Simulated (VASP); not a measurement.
# MgRh (Pm-3m) in VASP: notebook, part 2 of 2

VASP 6.6.1. The steps go on from the part before.

## 4. Single point, r2SCAN

This run uses another cell than the first one, of 15.69 Å³/atom.

File POSCAR:

```
MgRh
1.0
    3.1539903700      0.0000000000      0.0000000000
    0.0000000000      3.1539903700      0.0000000000
    0.0000000000      0.0000000000      3.1539903700
Mg Rh
1 1
Direct
    0.0000000000      0.0000000000      0.0000000000
    0.5000000000      0.5000000000      0.5000000000
```

File INCAR.step1:

```
SYSTEM = MgRh
PREC = Accurate
ENCUT = 520
ISMEAR = -1
SIGMA = 0.1
LREAL = .FALSE.
LASPH = .TRUE.
NELM = 100
NBANDS = 16
GGA = PE
ALGO = Normal
EDIFF = 1E-4
LWAVE = .TRUE.
LCHARG = .FALSE.
```

File INCAR.step2:

```
SYSTEM = MgRh
PREC = Accurate
ENCUT = 520
EDIFF = 1E-7
ISMEAR = -1
SIGMA = 0.1
LREAL = .FALSE.
LASPH = .TRUE.
NELM = 100
ALGO = Normal
ISIF = 2
LWAVE = .FALSE.
LCHARG = .TRUE.
METAGGA = R2SCAN
LMIXTAU = .TRUE.
LELF = .TRUE.
LVHAR = .TRUE.
NBANDS = 16
ISTART = 1
```

File KPOINTS:

```
Automatic mesh
0
G
  11 11 11
  0 0 0
```

Started as:

```bash
> cat potpaw_PBE.64/Mg/POTCAR potpaw_PBE.64/Rh_pv/POTCAR > POTCAR
> cp INCAR.step1 INCAR
> mpirun -np 1 vasp_std > vasp.out
> cp INCAR.step2 INCAR
> mpirun -np 1 vasp_std > vasp.out
```

Wall time 47 s (1 thread of Intel Xeon Platinum 8259CL at 2.50GHz (Skylake/Cascade Lake), shared host); peak memory 0.16 GiB.

It converged, with:

```yaml
Free_energy: -29.2260 eV
Pressure: -6.9 GPa
Band_gap_on_the_k_mesh: zero (an odd number of electrons rules out a gap without spin polarisation)
```

Levels at points of the mesh, in eV from the Fermi level:
```
           k point  band 5  band 6  band 7  band 8  band 9  band 10  band 11  band 12  band 13  band 14
(0.00, 0.00, 0.00)   -2.78   -2.78   -0.29   -0.29   -0.29     8.55     8.55     8.55    11.63    11.63
```

Caveat: the cell stands under tension; the PAW data sets were made with another functional, which shifts forces and pressure a little.

## 5. Relaxation of cell and atoms, r2SCAN

This run uses another cell than the first one, of 14.88 Å³/atom.

File POSCAR:

```
MgRh
1.0
    3.0992000000      0.0000000000      0.0000000000
    0.0000000000      3.0992000000      0.0000000000
    0.0000000000      0.0000000000      3.0992000000
Mg Rh
1 1
Direct
    0.0000000000      0.0000000000      0.0000000000
    0.5000000000      0.5000000000      0.5000000000
```

File INCAR.step1:

```
SYSTEM = MgRh
PREC     = Accurate       ! precision mode
ENCUT    = 600            ! plane-wave cutoff, eV
ISMEAR   = -1             ! smearing method
SIGMA    = 0.1            ! smearing width, eV
LREAL    = .False.        ! projectors in reciprocal space
LASPH    = .True.         ! aspherical terms in the spheres
NELM     = 80             ! most SCF steps
GGA      = PE             ! functional
ALGO     = Normal         ! electronic algorithm
EDIFF    = 1E-4           ! SCF threshold, eV
LWAVE    = .True.         ! write WAVECAR
LCHARG   = .False.        ! write CHGCAR
```

File INCAR.step2:

```
SYSTEM = MgRh
PREC     = Accurate       ! precision mode
ENCUT    = 600            ! plane-wave cutoff, eV
EDIFF    = 1E-6           ! SCF threshold, eV
ISMEAR   = -1             ! smearing method
SIGMA    = 0.1            ! smearing width, eV
LREAL    = .False.        ! projectors in reciprocal space
LASPH    = .True.         ! aspherical terms in the spheres
NELM     = 80             ! most SCF steps
ALGO     = Normal         ! electronic algorithm
ISIF     = 3              ! what is computed and relaxed
LWAVE    = .False.        ! write WAVECAR
LCHARG   = .False.        ! write CHGCAR
METAGGA  = R2SCAN         ! meta-GGA
LMIXTAU  = .True.       
IBRION   = 2              ! ionic algorithm
NSW      = 80             ! ionic steps
EDIFFG   = -0.01          ! ionic threshold
ISTART   = 1
```

File KPOINTS:

```
Automatic mesh
0
Gamma
  10 10 10
  0 0 0
```

Started as:

```bash
> cat potpaw_PBE.64/Mg/POTCAR potpaw_PBE.64/Rh_pv/POTCAR > POTCAR
> cp INCAR.step1 INCAR
> mpirun -np 1 vasp_std > vasp.out
> cp INCAR.step2 INCAR
> mpirun -np 1 vasp_std > vasp.out
```

It took 2.7 min on 1 thread of Intel Xeon Platinum 8259CL at 2.50GHz (Skylake/Cascade Lake), shared host; peak memory 0.19 GiB.

The run converged. Its results:

```yaml
Free_energy: -29.2671 eV
Relaxed_volume: 14.75 Å³/atom
Relaxed_cell: a = 3.090 Å, b = 3.090 Å, c = 3.090 Å, α = 90.00°, β = 90.00°, γ = 90.00°
Space_group_after_relaxing_to_0.1_Å: Pm-3m (No. 221)
Energy_gained_by_relaxing: 0.5 meV/atom
Ionic_steps: 3
Pressure_after_relaxing: 0.0 GPa
Band_gap_on_the_k_mesh: zero (an odd number of electrons rules out a gap without spin polarisation)
```

Step by step:
```tsv
step	energy change (eV)	largest force (eV/Å)	pressure (GPa)	volume (Å³)
1	0.0000	0.0000	-1.12	29.77
2	-0.0005	0.0000	0.78	29.32
3	-0.0009	0.0000	0.00	29.50
```

Final structure:
```
Mg Rh
1.0
     3.09001    0.00000    0.00000
     0.00000    3.09001    0.00000
     0.00000    0.00000    3.09001
Mg Rh
1 1
Cartesian
  0.0000 0.0000 0.0000
  1.5450 1.5450 1.5450
```

Levels at points of the mesh, in eV from the Fermi level:
```
           k point  band 6  band 7  band 8  band 9  band 10  band 11  band 12
(0.00, 0.00, 0.00)   -3.08   -0.33   -0.33   -0.33     8.91     8.91     8.91
(0.50, 0.00, 0.00)   -2.53   -1.42   -1.42   -0.18     1.84     9.67    12.45
(0.50, 0.50, 0.00)   -1.26   -1.26    0.69    0.69     0.75     4.88     7.91
(0.50, 0.50, 0.50)   -3.40    0.82    0.82    4.80     4.80     4.80     8.49
```

Caveat: the PAW data sets were made with another functional, which shifts forces and pressure a little.

## 6. Relaxation of the atoms, r2SCAN

This run uses another cell than the first one, of 13.91 Å³/atom.

File POSCAR:

```
MgRh
1.0
    3.0301748700      0.0000000000      0.0000000000
    0.0000000000      3.0301748700      0.0000000000
    0.0000000000      0.0000000000      3.0301748700
Mg Rh
1 1
Direct
    0.0000000000      0.0000000000      0.0000000000
    0.5000000000      0.5000000000      0.5000000000
```

File INCAR.step1:

```
SYSTEM = MgRh
ALGO = Normal
EDIFF = 1E-4
ENCUT = 520
GGA = PE
ISMEAR = -1
LASPH = .TRUE.
LCHARG = .FALSE.
LREAL = .FALSE.
LWAVE = .TRUE.
NELM = 100
PREC = Accurate
SIGMA = 0.1
```

File INCAR.step2:

```
SYSTEM = MgRh
ALGO = Normal
EDIFF = 1E-6
EDIFFG = -0.01
ENCUT = 520
IBRION = 2
ISIF = 2
ISMEAR = -1
ISTART = 1
LASPH = .TRUE.
LCHARG = .FALSE.
LMIXTAU = .TRUE.
LREAL = .FALSE.
LWAVE = .FALSE.
METAGGA = R2SCAN
NELM = 100
NSW = 50
PREC = Accurate
SIGMA = 0.1
```

File KPOINTS:

```
k-points
0
G
  11 11 11
  0 0 0
```

Potentials or basis: VASP PAW PBE potentials, release 64 (Mg, Rh_pv).

Started as:

```bash
> cat potpaw_PBE.64/Mg/POTCAR potpaw_PBE.64/Rh_pv/POTCAR > POTCAR
> cp INCAR.step1 INCAR
> mpirun -np 1 vasp_std > vasp.out
> cp INCAR.step2 INCAR
> mpirun -np 1 vasp_std > vasp.out
```

OUTCAR:

```text
SYSTEM = MgRh
   EDIFF = 1E-6
   EDIFFG = -0.01
   ENCUT = 520
   IBRION = 2
   ISIF = 2
   ISMEAR = -1
   ISTART = 1
   LASPH = .TRUE.
   LREAL = .FALSE.
   METAGGA = R2SCAN
   NELM = 100
   NSW = 50
   PREC = Accurate

 ion  position               nearest neighbor table
   1  0.000  0.000  0.000-   2 2.62   2 2.62   2 2.62   2 2.62   2 2.62   2 2.62   2 2.62   2 2.62

   2  0.500  0.500  0.500-   1 2.62   1 2.62   1 2.62   1 2.62   1 2.62   1 2.62   1 2.62   1 2.62

  LATTYP: Found a simple cubic cell.
 ALAT       =     3.0301748700

[... 543 lines left out ...]
      9       6.9164      1.97505
     10      12.1043      0.00000
     11      16.7771      0.00000
     12      17.6223      0.00000

 [... further k-points ...]
[... 5 lines left out ...]
  --------------------------------------------------------------------------------------
  -------------------------------------------------------------------------------------
  Total        1.4921029      1.4921029      1.4921029      0.0000000      0.0000000     -0.0000000
  in kB       85.9223737     85.9223737     85.9223737      0.0000000      0.0000000     -0.0000000
  external PRESSURE =      85.9223737 kB  Pullay stress =       0.0000000 kB

 VOLUME and BASIS-vectors are now :
 -----------------------------------------------------------------------------
  energy-cutoff  :      520.00
  volume of cell :       27.82
      direct lattice vectors                 reciprocal lattice vectors
     3.030174870  0.000000000  0.000000000     0.330013957  0.000000000  0.000000000
     0.000000000  3.030174870  0.000000000     0.000000000  0.330013957  0.000000000
     0.000000000  0.000000000  3.030174870     0.000000000  0.000000000  0.330013957

 POSITION                                       TOTAL-FORCE (eV/Angst)
 -----------------------------------------------------------------------------------
      0.00000      0.00000      0.00000         0.000000      0.000000      0.000000
      1.51509      1.51509      1.51509         0.000000      0.000000      0.000000
 -----------------------------------------------------------------------------------
    total drift:                                0.000000     -0.000000     -0.000000

  FREE ENERGIE OF THE ION-ELECTRON SYSTEM (eV)
  ---------------------------------------------------
  free  energy   TOTEN  =       -29.2249687977 eV

  energy  without entropy=      -29.1897886502  energy(sigma->0) =      -29.20737872

 reached required accuracy - stopping structural energy minimisation
```

OUTCAR.step1:

```text
SYSTEM = MgRh
   EDIFF = 1E-4
   ENCUT = 520
   GGA = PE
   ISMEAR = -1
   LASPH = .TRUE.
   LREAL = .FALSE.
[... 581 lines left out ...]
      0.00000      0.00000      0.00000         0.000000      0.000000      0.000000
      1.51509      1.51509      1.51509         0.000000      0.000000      0.000000
 -----------------------------------------------------------------------------------
    total drift:                                0.000000     -0.000000     -0.000000

  FREE ENERGIE OF THE ION-ELECTRON SYSTEM (eV)
  ---------------------------------------------------
  free  energy   TOTEN  =        -9.5761047544 eV

  energy  without entropy=       -9.5359125856  energy(sigma->0) =       -9.55600867
```

Wall time 37 s (1 thread of Intel Xeon Platinum 8259CL at 2.50GHz (Skylake/Cascade Lake), shared host); peak memory 0.16 GiB.

Results:

| Item | Value |
| --- | --- |
| Free energy | -29.2250 eV |
| Pressure after relaxing | 8.6 GPa |
| Band gap on the k mesh | zero (an odd number of electrons rules out a gap without spin polarisation) |

Final structure:
```
Mg Rh
1.0
     3.03017    0.00000    0.00000
     0.00000    3.03017    0.00000
     0.00000    0.00000    3.03017
Mg Rh
1 1
Direct
  0.00000 0.00000 0.00000
  0.50000 0.50000 0.50000
```

Levels at points of the mesh, in eV from the Fermi level:
| k point | band 7 | band 8 | band 9 | band 10 | band 11 | band 12 |
| --- | --- | --- | --- | --- | --- | --- |
| (0.00, 0.00, 0.00) | -0.30 | -0.30 | -0.30 | 9.29 | 9.29 | 9.29 |

Caveat: the relaxation stopped at its first step, so nothing moved; the PAW data sets were made with another functional, which shifts forces and pressure a little.

## 7. The runs side by side

```csv
task,cell,k mesh,cutoff (eV),gap on the mesh (eV),pressure (GPa)
single point,"a = 3.114 Å, 2 atoms",11 × 11 × 11,520,none,-2.8
single point,"a = 3.134 Å, 2 atoms",11 × 11 × 11,520,none,-5.0
single point,"a = 3.154 Å, 2 atoms",11 × 11 × 11,520,none,-6.9
relaxation of cell and atoms,"relaxed from a = 3.099 Å, 2 atoms",10 × 10 × 10,600,none,0.0
relaxation of the atoms,"atoms relaxed from a = 3.030 Å, 2 atoms",11 × 11 × 11,520,none,8.6
```

Alike in all rows: level r2SCAN; potentials or basis VASP PAW PBE potentials, release 64 (Mg, Rh_pv); no spin polarisation; smearing fermi-dirac 0.1 eV.

Caveats: the PAW data sets were made with another functional, which shifts forces and pressure a little; the cell stands under tension (at least some runs); the relaxation stopped at its first step, so nothing moved (at least some runs).

Total energies depend on the potentials used, so only differences within one code and one set of settings carry meaning.
